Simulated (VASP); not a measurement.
# Th (Im-3m) in VASP: single point with r2SCAN

Aim: the single point of Th with r2SCAN.

Everything below comes from runs of VASP 6.6.1. Logs are shortened: lines on timing, memory, paths and dates and some standing lists are left out, and cuts for length are marked.

**1. The cell of the first run**

It takes space group Im-3m (No. 229, cubic). The conventional cell has a = 4.110 Å, b = 4.110 Å, c = 4.110 Å, α = 90.00°, β = 90.00°, γ = 90.00°. Th (site symmetry m-3m) has 14 Th at 3.56 to 4.11 Å within 4.7 Å.

This isn't the form of Th at room conditions, which is fcc.

**2. Single point, r2SCAN**

Contents of POSCAR:

```
Th
1.0
    3.5593640279     -0.0000000197     -0.0000000341
   -1.1864546574      3.3558005943     -0.0000000341
   -1.1864546574     -1.6779002479      2.9062085932
Th
1
Direct
    0.0000000000      0.0000000000      0.0000000000
```

Contents of INCAR.step1:

```
  PREC = Accurate
  ENCUT = 800
  ISMEAR = 1
  SIGMA = 0.05
  LREAL = F
  LASPH = T
  NELM = 200
  NBANDS = 12
  GGA = PE
  ALGO = Normal
  EDIFF = 1E-5
  LWAVE = T
  LCHARG = F
  GGA_COMPAT = F
  LMAXMIX = 6
```

Contents of INCAR.step2:

```
  PREC = Accurate
  ENCUT = 800
  EDIFF = 1E-6
  ISMEAR = 1
  SIGMA = 0.05
  LREAL = F
  LASPH = T
  NELM = 200
  ALGO = Normal
  ISIF = 2
  LWAVE = F
  LCHARG = F
  METAGGA = R2SCAN
  LMIXTAU = T
  NBANDS = 12
  ISTART = 1
  GGA_COMPAT = F
  LMAXMIX = 6
```

Contents of KPOINTS:

```
regular mesh
0
Gamma
  9 9 9
```

Potentials or basis: VASP PAW PBE potentials, release 64 (Th).

Command:

```
$ cat potpaw_PBE.64/Th/POTCAR > POTCAR
$ cp INCAR.step1 INCAR
$ mpirun -np 1 vasp_std > vasp.out
$ cp INCAR.step2 INCAR
$ mpirun -np 1 vasp_std > vasp.out
```

OUTCAR:

```text
PREC = Accurate
   ENCUT = 800
   EDIFF = 1E-6
   ISMEAR = 1
   LREAL = F
   LASPH = T
   NELM = 200
   ISIF = 2
   METAGGA = R2SCAN
   ISTART = 1

 ion  position               nearest neighbor table
   1  0.000  0.000  0.000-

  LATTYP: Found a body centered cubic cell.
 ALAT       =     4.1099995593

  Lattice vectors:

 A1 = (   3.5593640279,  -0.0000000197,  -0.0000000341)
 A2 = (  -1.1864546574,   3.3558005943,  -0.0000000341)
 A3 = (  -1.1864546574,  -1.6779002479,   2.9062085932)

Analysis of symmetry for initial positions (statically):
=====================================================================
 Subroutine PRICEL returns:
 Original cell was already a primitive cell.

 Routine SETGRP: Setting up the symmetry group for a
 body centered cubic supercell.

 Subroutine GETGRP returns: Found 48 space group operations
 (whereof 48 operations were pure point group operations)
 out of a pool of 48 trial point group operations.

The static configuration has the point symmetry O_h .

Analysis of symmetry for dynamics (positions and initial velocities):
=====================================================================
 Subroutine PRICEL returns:
 Original cell was already a primitive cell.

 Routine SETGRP: Setting up the symmetry group for a
 body centered cubic supercell.

 Subroutine GETGRP returns: Found 48 space group operations
 (whereof 48 operations were pure point group operations)
 out of a pool of 48 trial point group operations.

The dynamic configuration has the point symmetry O_h .

 Subroutine INISYM returns: Found 48 space group operations
 (whereof 48 operations are pure point group operations),
 and found     1 'primitive' translations

----------------------------------------------------------------------------------------

                                     Primitive cell

  volume of cell :      34.7133

  direct lattice vectors                    reciprocal lattice vectors
     3.559364028 -0.000000020 -0.000000034     0.280949068  0.099330496  0.172045460
    -1.186454657  3.355800594 -0.000000034     0.000000003  0.297991487  0.172045460
    -1.186454657 -1.677900248  2.906208593     0.000000003  0.000000005  0.344090928

  length of vectors
     3.559364028  3.559364028  3.559364028     0.344090928  0.344090928  0.344090928

  position of ions in fractional coordinates (direct lattice)
     0.000000000  0.000000000  0.000000000

  ion indices of the primitive-cell ions
   primitive index   ion index
                 1           1

----------------------------------------------------------------------------------------

 KPOINTS: regular mesh

Automatic generation of k-mesh.
 Grid dimensions read from file:
 generate k-points for:    9    9    9

 Generating k-lattice:

  Cartesian coordinates                     Fractional coordinates (reciprocal lattice)
     0.031216563  0.011036722  0.019116162     0.111111111  0.000000000  0.000000000
     0.000000000  0.033110165  0.019116162    -0.000000000  0.111111111  0.000000000
     0.000000000  0.000000001  0.038232325     0.000000000  0.000000000  0.111111111

  Length of vectors
     0.038232325  0.038232325  0.038232325

  Shift w.r.t. Gamma in fractional coordinates (k-lattice)
     0.000000000  0.000000000  0.000000000

 Subroutine IBZKPT returns following result:
 ===========================================

 Found     35 irreducible k-points:

 Following reciprocal coordinates:
            Coordinates               Weight
  0.000000  0.000000  0.000000      1.000000
  0.111111  0.000000  0.000000     12.000000
  0.222222  0.000000  0.000000     12.000000
  0.333333  0.000000  0.000000     12.000000
  0.444444  0.000000  0.000000     12.000000
  0.111111  0.111111  0.000000     24.000000
[... 16 lines left out ...]
 -0.333333  0.444444  0.111111     48.000000
 -0.444444 -0.444444  0.111111     24.000000
 [... further k-points ...]
   k-points           NKPTS =     35   k-points in BZ     NKDIM =     35   number of bands    NBANDS=     12
   number of dos      NEDOS =    301   number of ions     NIONS =      1
   total plane-waves  NPLWV =  46656
   dimension x,y,z NGX =    36 NGY =   36 NGZ =   36
   dimension x,y,z NGXF=    72 NGYF=   72 NGZF=   72
   ions per type =               1
   NGX,Y,Z   is equivalent  to a cutoff of  16.81, 16.81, 16.81 a.u.
   NGXF,Y,Z  is equivalent  to a cutoff of  33.63, 33.63, 33.63 a.u.
 SYSTEM =  unknown system
   PREC   = accura    normal or accurate (medium, high low for compatibility)
   ISTART =      1    job   : 0-new  1-cont  2-samecut
   ICHARG =      0    charge: 1-file 2-atom 10-const
   ISPIN  =      1    spin polarized calculation?
   LNONCOLLINEAR =      F non collinear calculations
   LSORBIT =      F    spin-orbit coupling
   LASPH  =      T    aspherical Exc in radial PAW
   ENCUT  =  800.0 eV  58.80 Ry    7.67 a.u.   8.21  8.21  8.21*2*pi/ulx,y,z
   NELM   =    200;   NELMIN=  2; NELMDL=  0     # of ELM steps
   EDIFF  = 0.1E-05   stopping-criterion for ELM
   LREAL  =      F    real-space projection
   EDIFFG = 0.1E-04   stopping-criterion for IOM
   NSW    =      0    number of steps for IOM
   IBRION =     -1    ionic relax: 0-MD 1-quasi-New 2-CG
   NFREE  =      0    steps in history (QN), initial steepest desc. (CG)
   ISIF   =      2    stress and relaxation
   ISYM   =      2    0-nonsym 1-usesym 2-fastsym
   POTIM  = 0.5000    time-step for ionic-motion
   TEBEG  =    0.0;   TEEND  =   0.0 temperature during run
   PSTRESS=    0.0 pullay stress
   NELECT =      12.0000    total number of electrons
   NUPDOWN=      -1.0000    fix difference up-down
   EMIN   =  10.00;   EMAX   =-10.00  energy-range for DOS
   EFERMI =   0.00;   METHOD = LEGACY
   ISMEAR =     1;   SIGMA  =   0.05  broadening in eV -4-tet -1-fermi 0-gaus
   EFERMI_NEDOS =   21; number of points for ismear=-14 and -15
   IALGO  =     38    algorithm
   IMIX   =      4    mixing-type and parameters
     AMIX     =   0.40;   BMIX     =  1.00
     AMIX_MAG =   1.60;   BMIX_MAG =  1.00
  volume/ion in A,a.u.               =      34.71       234.26
  Fermi-wavevector in a.u.,A,eV,Ry     =   1.148956  2.171212 17.961055  1.320100
  Thomas-Fermi vector in A             =   2.285628
   LORBIT       =      0    0 simple, 1 ext, 2 COOP (PROOUT), +10 PAW based schemes
   METAGGA = R2SCAN    functional components
   LHFCALC =     F    Hartree Fock is set to
   AEXX    =    0.0000 exact exchange contribution
   IVDW    =     0    specifies the selected vdW correction
   LEPSILON=     F    determine dielectric tensor
   LRPA    =     F    only Hartree local field effects (RPA)
 non-spin polarized calculation
 Methfessel and Paxton  Order N= 1 SIGMA  =   0.05
  energy-cutoff  :      800.00
  volume of cell :       34.71
 maximum number of plane-waves:      1806
 NGX is ok and might be reduce to    36
   NGX = 17   NGY = 17   NGZ = 17

 number of electron      12.0000000 magnetization

 Free energy of the ion-electron system (eV)
  ---------------------------------------------------
  ext. energy  EPLUGINS =         0.00000000
  ---------------------------------------------------
  free energy    TOTEN  =       -73.27490449 eV

  energy without entropy =      -73.27425171  energy(sigma->0) =      -73.27468690

 E-fermi :   7.0925     XC(G=0): -11.3854

 val. band max:        7.0889595857   @ k =   0.2222   0.2222   0.2222
 cond. band min:       7.0993935319   @ k =   0.2222   0.1111   0.1111
 fundamental gap:      0.0104339462
 Fermi energy:         7.0925437008

 k-point     1 :       0.0000    0.0000    0.0000
  band No.  band energies     occupation
      1     -33.7854      2.00000
      2     -10.2216      2.00000
      3     -10.2216      2.00000
      4     -10.2216      2.00000
      5       2.1808      2.00000
      6       8.3805      0.00000
      7       8.3805      0.00000
      8       8.3805      0.00000
      9       8.5234      0.00000
     10       8.5234      0.00000
     11       8.5234      0.00000
     12      10.3711      0.00000

 k-point     2 :       0.1111    0.0000    0.0000
  band No.  band energies     occupation
      1     -33.7623      2.00000
      2     -10.5055      2.00000
      3     -10.3006      2.00000
      4     -10.2256      2.00000
      5       2.7107      2.00000
      6       7.6703     -0.00000
      7       7.7546     -0.00000
      8       8.3502      0.00000
      9       8.7029      0.00000
     10       9.0366      0.00000
     11       9.0841      0.00000
     12      10.2296      0.00000

 k-point     3 :       0.2222    0.0000    0.0000
  band No.  band energies     occupation
      1     -33.7030      2.00000
      2     -11.1545      2.00000
      3     -10.4941      2.00000
      4     -10.2360      2.00000
      5       3.8329      2.00000
      6       7.1175      0.26103
      7       7.1567     -0.06994
      8       8.3184      0.00000
      9       9.0286      0.00000
     10       9.3377      0.00000
     11       9.5577      0.00000
     12      10.1097      0.00000
[... 286 lines left out ...]
 k-point    23 :      -0.3333    0.4444    0.1111
  band No.  band energies     occupation
      1     -33.5694      2.00000
      2     -11.9002      2.00000
      3     -11.0830      2.00000
      4     -10.5569      2.00000
      5       5.2746      2.00000
      6       6.3891      2.00000
      7       7.4973     -0.00000
      8       8.3388      0.00000
      9       9.0462      0.00000
     10       9.5322      0.00000
     11      10.0380      0.00000
     12      10.1902      0.00000

 k-point    24 :      -0.4444   -0.4444    0.1111
  band No.  band energies     occupation
      1     -33.5481      2.00000
      2     -12.0352      2.00000
      3     -11.1833      2.00000
      4     -10.5564      2.00000
      5       5.1238      2.00000
      6       6.7500      2.00000
      7       7.3234     -0.00000
      8       8.1115      0.00000
      9       9.2603      0.00000
     10       9.7189      0.00000
     11      10.1287      0.00000
     12      10.2268      0.00000

 [... further k-points ...]

------------------------ aborting loop because EDIFF is reached ----------------------------------------

  FORCE on cell =-STRESS in cart. coord.  units (eV):
  Direction    XX          YY          ZZ          XY          YZ          ZX
  --------------------------------------------------------------------------------------
  -------------------------------------------------------------------------------------
  Total       -0.6774445     -0.6774445     -0.6774445      0.0000000     -0.0000000     -0.0000000
  in kB      -31.2671968    -31.2671968    -31.2671968      0.0000000     -0.0000000     -0.0000000
  external PRESSURE =     -31.2671968 kB  Pullay stress =       0.0000000 kB

 VOLUME and BASIS-vectors are now :
 -----------------------------------------------------------------------------
  energy-cutoff  :      800.00
  volume of cell :       34.71
      direct lattice vectors                 reciprocal lattice vectors
     3.559364028 -0.000000020 -0.000000034     0.280949068  0.099330496  0.172045460
    -1.186454657  3.355800594 -0.000000034     0.000000003  0.297991487  0.172045460
    -1.186454657 -1.677900248  2.906208593     0.000000003  0.000000005  0.344090928

 POSITION                                       TOTAL-FORCE (eV/Angst)
 -----------------------------------------------------------------------------------
      0.00000      0.00000      0.00000         0.000000      0.000000      0.000000
 -----------------------------------------------------------------------------------
    total drift:                                0.000000     -0.000000      0.000000

  FREE ENERGIE OF THE ION-ELECTRON SYSTEM (eV)
  ---------------------------------------------------
  free  energy   TOTEN  =       -73.2749044888 eV

  energy  without entropy=      -73.2742517098  energy(sigma->0) =      -73.27468690
```

It took 1.9 min on 1 thread of Intel Xeon Platinum 8375C at 2.90GHz (Ice Lake), shared host; peak memory 0.25 GiB.

Results:

```
Free energy            : -73.2749 eV
Pressure               : -3.1 GPa
Band gap on the k mesh : zero (bands 6 and 7 overlap by 1.65 eV)
```

Caveat: the cell stands under tension; the PAW data sets were made with another functional, which shifts forces and pressure a little; spin-orbit coupling is left out, which moves the levels of the heavy elements.
